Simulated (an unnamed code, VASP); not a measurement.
# Al2O3 (glassy Al2O3) in two plane-wave programs

Wanted: the spread between two codes on one cell, functional and k mesh. The cell is taken from a series of runs on this material, whose earlier steps may have relaxed, scaled, displaced or heated it; both programs get it as it stands.

Program: the unnamed code. Level of theory: plane waves, with VASP 6.6.1 beside it; PBE. Results are calculated unless marked as measured.

## (1) The starting structure

The cell holds 200 atoms: 80 Al and 120 O. Cell: a = 13.046 Å, b = 13.046 Å, c = 13.046 Å, α = 90.0°, β = 90.0°, γ = 90.0°. As first built, before any earlier steps moved the atoms or strained the cell (in the runner's words): 200 atoms (80 Al, 120 O) placed at random at 3.05 g/cm^3, melted at 4500 K for 20 ps at fixed volume with the Morse and Coulomb pair potential with partial charges (Pedone, Malavasi, Menziani, Cormack and Segre, J. Phys. Chem. B 110, 11780 (2006)). Quenched from 4500 K to 300 K at 20 K/ps and fixed volume, held 5 ps. The density is a measured one.

## (2) VASP: single point, PBE

A single point takes one fixed geometry, so differences don't come from the geometry; what else differs is listed under the comparison.

Lines of VASP's logs that name or quote its potential files are left out.

Input file INCAR:

```
SYSTEM = Al2O3
PREC = Accurate
ENCUT = 600
EDIFF = 1E-06
NELM = 120
ISMEAR = 0
SIGMA = 0.05
LREAL = Auto
ALGO = Normal
GGA = PE
NBANDS = 620
LORBIT = 11
LWAVE = .FALSE.
LCHARG = .FALSE.
ISIF = 2
LASPH = .TRUE.
GGA_COMPAT = .FALSE.
EFERMI = MIDGAP
```

Input file POSCAR:

```
Al2O3
1.0
   13.0461000000      0.0000000000      0.0000000000
    0.0000000000     13.0461000000      0.0000000000
    0.0000000000      0.0000000000     13.0461000000
Al O
80 120
Direct
    0.1320200000      0.6480300000      0.4949100000
    0.3897000000      0.0543300000      0.3031500000
    0.7638200000      0.1572100000      0.7441600000
    0.4503200000      0.5730900000      0.7179100000
    0.9259200000      0.5996300000      0.4378900000
    0.0907400000      0.2387500000      0.3818900000
    0.3889500000      0.8928600000      0.4979700000
    0.9414800000      0.8594400000      0.7296000000
    0.2390200000      0.1347100000      0.9633700000
    0.2237400000      0.4489700000      0.4136100000
    0.6297300000      0.7833400000      0.1898500000
    0.5319000000      0.7579400000      0.5459100000
    0.2673900000      0.4342600000      0.6494000000
    0.9451900000      0.2015200000      0.9877800000
    0.4574600000      0.8932400000      0.1282900000
    0.8763900000      0.1014900000      0.1769200000
    0.6777500000      0.5410000000      0.7734900000
    0.5006300000      0.6176500000      0.1077900000
    0.8074300000      0.3728200000      0.8711100000
    0.3449900000      0.2968400000      0.2385400000
    0.8270400000      0.4965900000      0.2510400000
    0.4834100000      0.6933900000      0.3188900000
    0.8570900000      0.7172900000      0.2313500000
    0.4832900000      0.1847500000      0.5823900000
    0.0913300000      0.6251600000      0.7251100000
    0.8509100000      0.5723700000      0.0368900000
    0.7449900000      0.7573000000      0.6441100000
    0.1621500000      0.8771200000      0.4397200000
    0.8458000000      0.5346500000      0.6627600000
    0.2378200000      0.6690300000      0.3091100000
[... 164 atom lines left out ...]
    0.4496600000      0.2991200000      0.1392400000
    0.6612400000      0.3651500000      0.8859200000
    0.6379000000      0.5852100000      0.8945000000
    0.3996700000      0.4800900000      0.6213200000
    0.8439200000      0.2613100000      0.7860500000
    0.0887800000      0.0562700000      0.4601700000
```

Input file KPOINTS:

```
Automatic mesh
0
Gamma
1 1 1
0 0 0
```

PAW data sets: Al and O (PBE family, release 64).

Started as:

```
$ export OMP_NUM_THREADS=3
$ mpirun -np 1 vasp_gam
```

Numbers of over 12 decimals in the logs are rounded to 6 here.

What it wrote:

```text
[banner, memory and clock lines left out]
running    1 mpi-ranks, on    1 nodes
[...]
Offloading initialized ...    1 GPUs detected
[...]
LDA part: xc-table for (Slater+PW92), standard interpolation
 POSCAR, INCAR and KPOINTS ok, starting setup
[...]
entering main loop
       N       E                     dE             d eps       ncg     rms          rms(c)
DAV:   1     0.879922912166E+04    0.87992E+04   -0.60750E+05  1256   0.171E+03
DAV:   2    -0.875214728841E+03   -0.96744E+04   -0.93124E+04  1548   0.380E+02
DAV:   3    -0.166473080698E+04   -0.78952E+03   -0.78342E+03  1464   0.112E+02
DAV:   4    -0.167974058023E+04   -0.15010E+02   -0.14948E+02  1448   0.170E+01
[...]
DAV:  17    -0.146854313002E+04    0.23930E-05   -0.61002E-05  1440   0.128E-02    0.115E-02
DAV:  18    -0.146854312910E+04    0.92391E-06   -0.15750E-05  1456   0.764E-03    0.666E-03
DAV:  19    -0.146854312905E+04    0.46650E-07   -0.69035E-06  1456   0.498E-03
   1 F= -.14685431E+04 E0= -.14685431E+04  d E =0.000000E+00
```

From OUTCAR (step 2):

```text
  FREE ENERGIE OF THE ION-ELECTRON SYSTEM (eV)
  ---------------------------------------------------
  free  energy   TOTEN  =     -1468.5431290487 eV

  energy  without entropy=    -1468.5431290487  energy(sigma->0) =    -1468.54312905
```

The run ends at a pressure of -0.01 GPa, with forces up to 0.13 eV/Å.

## (3) the unnamed code: single point, PBE

The unnamed code runs on its PAW soft_1 files.

The same cell, functional, mesh and smearing now go to the unnamed code, which takes its cutoff from its data sets.

Input file input.yaml:

```yaml
crystal:
  lattice:
    - [13.0461, 0.0, 0.0]
    - [0.0, 13.0461, 0.0]
    - [0.0, 0.0, 13.0461]
  atoms:
    - { symbol: Al, position: [0.13202, 0.64803, 0.49491] }
    - { symbol: Al, position: [0.3897, 0.05433, 0.30315] }
    - { symbol: Al, position: [0.76382, 0.15721, 0.74416] }
    - { symbol: Al, position: [0.45032, 0.57309, 0.71791] }
    - { symbol: Al, position: [0.92592, 0.59963, 0.43789] }
    - { symbol: Al, position: [0.09074, 0.23875, 0.38189] }
    - { symbol: Al, position: [0.38895, 0.89286, 0.49797] }
    - { symbol: Al, position: [0.94148, 0.85944, 0.7296] }
    - { symbol: Al, position: [0.23902, 0.13471, 0.96337] }
    - { symbol: Al, position: [0.22374, 0.44897, 0.41361] }
    - { symbol: Al, position: [0.62973, 0.78334, 0.18985] }
    - { symbol: Al, position: [0.5319, 0.75794, 0.54591] }
    - { symbol: Al, position: [0.26739, 0.43426, 0.6494] }
    - { symbol: Al, position: [0.94519, 0.20152, 0.98778] }
    - { symbol: Al, position: [0.45746, 0.89324, 0.12829] }
    - { symbol: Al, position: [0.87639, 0.10149, 0.17692] }
    - { symbol: Al, position: [0.67775, 0.541, 0.77349] }
    - { symbol: Al, position: [0.50063, 0.61765, 0.10779] }
    - { symbol: Al, position: [0.80743, 0.37282, 0.87111] }
    - { symbol: Al, position: [0.34499, 0.29684, 0.23854] }
    - { symbol: Al, position: [0.82704, 0.49659, 0.25104] }
    - { symbol: Al, position: [0.48341, 0.69339, 0.31889] }
    - { symbol: Al, position: [0.85709, 0.71729, 0.23135] }
    - { symbol: Al, position: [0.48329, 0.18475, 0.58239] }
    - { symbol: Al, position: [0.09133, 0.62516, 0.72511] }
    - { symbol: Al, position: [0.85091, 0.57237, 0.03689] }
    - { symbol: Al, position: [0.74499, 0.7573, 0.64411] }
    - { symbol: Al, position: [0.16215, 0.87712, 0.43972] }
    - { symbol: Al, position: [0.8458, 0.53465, 0.66276] }
    - { symbol: Al, position: [0.23782, 0.66903, 0.30911] }
[... 164 atom lines left out ...]
    - { symbol: O, position: [0.44966, 0.29912, 0.13924] }
    - { symbol: O, position: [0.66124, 0.36515, 0.88592] }
    - { symbol: O, position: [0.6379, 0.58521, 0.8945] }
    - { symbol: O, position: [0.39967, 0.48009, 0.62132] }
    - { symbol: O, position: [0.84392, 0.26131, 0.78605] }
    - { symbol: O, position: [0.08878, 0.05627, 0.46017] }
kpoints:
  mp_grid: { grid: [1, 1, 1] }
hamiltonian:
  xc: pbe
  pseudopotentials: { kind: paw, paw: { folder: soft_1 } }
scf:
  occupations: { method: gaussian, width: 0.05 }
output:
  forces: true
  stress: true
  populations: intrinsic
  dos:
    method: { smearing: { sigma: 0.15 } }
    de: 0.1
    projected: { site_lists: { Al: [Al], O: [O] } }
  eigenvalues: true
```

Started as:

```
$ dft run input.yaml --threads 8 --pin off --max-ram 15872MiB --backend cpu --events-out ev --progress --plain --runs-dir out
```

What it wrote:

```text
Engine: dft, x86_64-unknown-linux-gnu
Pseudopotentials: kind: paw
Pseudopotential: Al, paw, valence charge 3, recommended cutoff 420 eV (normal), soft_1/Al.paw
Pseudopotential: O, paw, valence charge 6, recommended cutoff 420 eV (normal), soft_1/O.paw
Functional definition: PBE
  parameter kappa = 0.804
  parameter beta = 0.066725
  exchange = pbe_x(kappa = kappa, mu = beta*pi^2/3)
  correlation = pbe_c(beta = beta)
Crystal: 200 atoms, lattice volume = 2220.456 Å³
Basis set: ecut = 420 eV, 43507 PW (Γ), exchange–correlation on 180×180×180 points (8 copies of the dense FFT grid, shifted against one another)
Bands: 680, of which v1, the nominal top of the filled ones, is band 480 counted from 1 (479 counted from 0)
Symmetry: 1 space group operations
Space group: P1 (ITA 1), of the structure as read, at distance tolerance 1.3e-4 Å
k-points: 1
Non-local potential: Al, projectors of the file, l = 0: 2, l = 1: 2, l = 2: 1
Non-local potential: O, projectors of the file, l = 0: 2, l = 1: 2, l = 2: 1
PAW form: soft (Blöchl's): semilocal exchange-correlation on the pseudo side does not see the compensation charge
PAW one-centre angular grid: Al, 110 points (default); XC on 64 Gauss nodes
PAW one-centre angular grid: O, 110 points (default); XC on 64 Gauss nodes
Initial density: superposition of atomic densities (chi_scale 0.1, normalization cell, long waves kept (reshape's long-wave potential 0.08 eV rms))
Initial wavefunctions: pseudopotential atomic-orbital guess
Functional: x = pbe(κ = 0.804, μ = 0.219515), c = pbe(β = 0.066725)
SCF iter   1: F=—  HF=-111466.932610 eV  |F-HF|=—  |Δ(HF+E_count)|=         —  Δρ=1.28e-1  dr2=3.75e2  ethr=3.10e-3  ⟨swp⟩=6.0  Hψ=2917  notcnv=0  defer=47
preconditioner: auto → Resta (q_TF=auto, 2.372 Å⁻¹)  ε∞=3.1  [insulator: Δε(μ)=5.239 eV  Ē_g=16.768 eV  σ=0.050 eV  W_gap=1.00  n_scr=484 (ndim 8)  ℏωp=24.4 eV  f_vac=0.002  D(μ)=0.00/eV (n_scr^D=0)  ε∞_Penn≈3.1]
SCF iter   2: F=—  HF=-111375.910680 eV  |F-HF|=—  |Δ(HF+E_count)|=    9.10e1  Δρ=4.35e-2  dr2=4.86e1  ethr=3.10e-3  ⟨swp⟩=3.0  Hψ=1275  notcnv=0  defer=193
SCF iter   3: F=—  HF=-111365.108912 eV  |F-HF|=—  |Δ(HF+E_count)|=    1.08e1  Δρ=1.54e-2  dr2=4.48e0  ethr=3.10e-3  ⟨swp⟩=2.0  Hψ=854  notcnv=0  defer=193
SCF iter   4: F=—  HF=-111365.127073 eV  |F-HF|=—  |Δ(HF+E_count)|=   1.82e-2  Δρ=1.65e-3  dr2=7.75e-2  ethr=4.66e-4  ⟨swp⟩=3.0  Hψ=1261  notcnv=0  defer=193
SCF iter   5: F=—  HF=-111365.212032 eV  |F-HF|=—  |Δ(HF+E_count)|=   8.50e-2  Δρ=7.76e-4  dr2=1.15e-2  ethr=8.07e-6  ⟨swp⟩=2.0  Hψ=881  notcnv=0  defer=193
SCF iter   6: F=—  HF=-111365.217318 eV  |F-HF|=—  |Δ(HF+E_count)|=   5.29e-3  Δρ=1.70e-4  dr2=8.52e-4  ethr=1.20e-6  ⟨swp⟩=2.0  Hψ=874  notcnv=0  defer=193
SCF iter   7: F=—  HF=-111365.218133 eV  |F-HF|=—  |Δ(HF+E_count)|=   8.14e-4  Δρ=5.31e-5  dr2=6.19e-5  ethr=8.87e-8  ⟨swp⟩=2.0  Hψ=874  notcnv=0  defer=193
SCF iter   8: F=—  HF=-111365.218065 eV  |F-HF|=—  |Δ(HF+E_count)|=   6.77e-5  Δρ=2.29e-5  dr2=1.05e-5  ethr=6.45e-9  ⟨swp⟩=2.0  Hψ=1160  notcnv=0  defer=193
SCF iter   9: F=—  HF=-111365.218067 eV  |F-HF|=—  |Δ(HF+E_count)|=   2.18e-6  Δρ=5.71e-6  dr2=9.80e-7  ethr=1.09e-9  ⟨swp⟩=2.0  Hψ=962  notcnv=0  defer=193
SCF iter  10: F=-111365.218067 eV  HF=-111365.218067 eV  |F-HF|=4.85e-8  |Δ(HF+E_count)|=   2.18e-7  Δρ=1.95e-6  dr2=9.00e-8  ethr=1.04e-11  ⟨swp⟩=15.0  Hψ=4497  notcnv=0
SCF 1 converged in 10 iterations: F = -111365.218067 eV  dr2 = 9.00e-8
  greatest PAW one-centre occupation: 0.862 electrons in one spin orbital (limit 2), on the O atom at site 131 (counted from 0), in its partial waves of l = 0
SCF converged after 10 iterations
Free energy (F): -111365.218067 eV
Harris-Foulkes:  -111365.218067 eV  (|F-HF|=4.85e-8)
Internal energy: -111365.218067 eV  (E = F + TS)
E sigma→0 (E₀):  -111365.218067 eV
Fermi energy:    7.012724 eV
--- Per-component energies (eV) ---
  E_band       = -1589.223982
  E_kinetic    = 22553.500434
  E_local      = -51142.108291  (includes V_loc(G=0)·N_el)
  E_nonlocal   = 7052.041712
  E_hartree    = 19496.119502
  E_xc         = -11742.781423
  E_vxc        = -13474.998813  (∫ρ·V_xc dr)
  E_paw        = -57154.662057  (= ΣΔE_a)
  E_vpaw       = -5570.000049  (= ΣTr[D̂ρ^β])
  E_aug_tail   = 0.094158  (compensation charges beyond the density's cutoff)
  E_ewald      = -40427.422101
  E_smearing   = -0.000000  (= −TS)
  E_closure    = -0.000000  (closes the sum)
  Σ components = -111365.218067   (vs F -111365.218067, Δ=0.00e0)
--- Forces (eV/Å), atoms counted from 1 ---
  atom   1  Al     0.03703125     0.01436697     0.00881958
  atom   2  Al    -0.03599967    -0.00306645    -0.01579993
  atom   3  Al     0.05400358    -0.02802776    -0.02484634
  atom   4  Al    -0.06090452    -0.05189982    -0.02669001
  atom   5  Al     0.04969477    -0.00621343    -0.02920456
  atom   6  Al     0.05358548    -0.02179419    -0.00352696
[...]
--- intrinsic populations: 200 sites ---
  site symbol       q [e]
     0     Al      1.6887
     1     Al      1.6673
     2     Al      1.6536
     3     Al      1.6455
     4     Al      1.6950
     5     Al      1.6311
     6     Al      1.6888
     7     Al      1.6476
     8     Al      1.6400
     9     Al      1.6875
    10     Al      1.6888
    11     Al      1.6457
    12     Al      1.6334
    13     Al      1.7018
    14     Al      1.6812
    15     Al      1.6760
    16     Al      1.6353
    17     Al      1.6421
    18     Al      1.6657
    19     Al      1.6430
    20     Al      1.6453
    21     Al      1.7324
    22     Al      1.6625
    23     Al      1.6907
[...]
192      O      6.8942
   193      O      6.8970
   194      O      6.8914
   195      O      6.8818
   196      O      6.8890
   197      O      6.8635
   198      O      6.8894
   199      O      6.8832
  spilling = 0.000000 (of n_electrons = 960.000000)
```

Elapsed: 27 s, on 8 threads of Intel Xeon at 2.60GHz (Ice Lake), shared host; peak memory 3.8 GiB.

## (4) Comparison

Known differences besides the potentials themselves: the cutoff is 420 eV in the unnamed code and 600 eV in VASP (PREC = Accurate, projectors in real space). Total energies have different zeros and are not compared.

Compared:

```
              quantity  unnamed  VASP  difference
        pressure (GPa)    0.30  -0.01       +0.31
gap on the k mesh (eV)   3.041  3.024      +0.017
```

Forces on 10 of the 200 atoms, those with the largest forces and the largest differences (eV/Å; atoms numbered as in POSCAR):

```
atom        unnamed x, y, z           VASP x, y, z
Al11   -0.039, 0.008, 0.019  -0.037, -0.019, 0.007
Al21   0.070, 0.110, -0.005    0.062, 0.118, 0.007
Al29   0.086, -0.008, 0.027   0.095, -0.009, 0.035
Al30  -0.019, 0.011, -0.029  -0.048, 0.006, -0.030
Al40  -0.009, -0.010, 0.014    0.003, 0.011, 0.031
Al48   0.047, -0.073, 0.059   0.039, -0.086, 0.054
Al49   -0.005, 0.097, 0.010   -0.004, 0.092, 0.014
Al56   -0.102, 0.022, 0.058   -0.103, 0.021, 0.062
Al78  -0.099, -0.018, 0.049  -0.113, -0.010, 0.044
O145  -0.086, -0.029, 0.043  -0.077, -0.024, 0.036
```

The forces differ by 6.9 meV/Å r.m.s., which is 24.5 % of the r.m.s. force of 0.028 eV/Å (both taken over all components). A gap on the mesh is an upper bound, since the band edges may lie between its points.

## (5) Results

| Item | Value |
| --- | --- |
| difference in gap on the k mesh (single point, PBE) | 0.017 eV |
| r.m.s. force difference (single point, PBE) | 6.9 meV/Å |

The r.m.s. force difference is 6.9 meV/Å (single point, PBE), within the 12 meV/Å picked in this series as the mark of a large difference. Such differences can come from data sets, numerical settings and the points named under the comparisons, not from the functional's error against experiment.

[Lines on the potential files, build, host, timing and source positions are cut from VASP's logs without a mark.]

[Logs are printed without paths, hosts, clocks, repeated set-up lines and the standing remarks that a program may print on its own settings, such as how far it seeks lower states.]

[Hosts, paths, dates, database ids (printed as entryN), source tags and the programs' standing remarks are cut or masked in the printed files.]

[VASP runs that did not converge can be left out without a line of their own.]
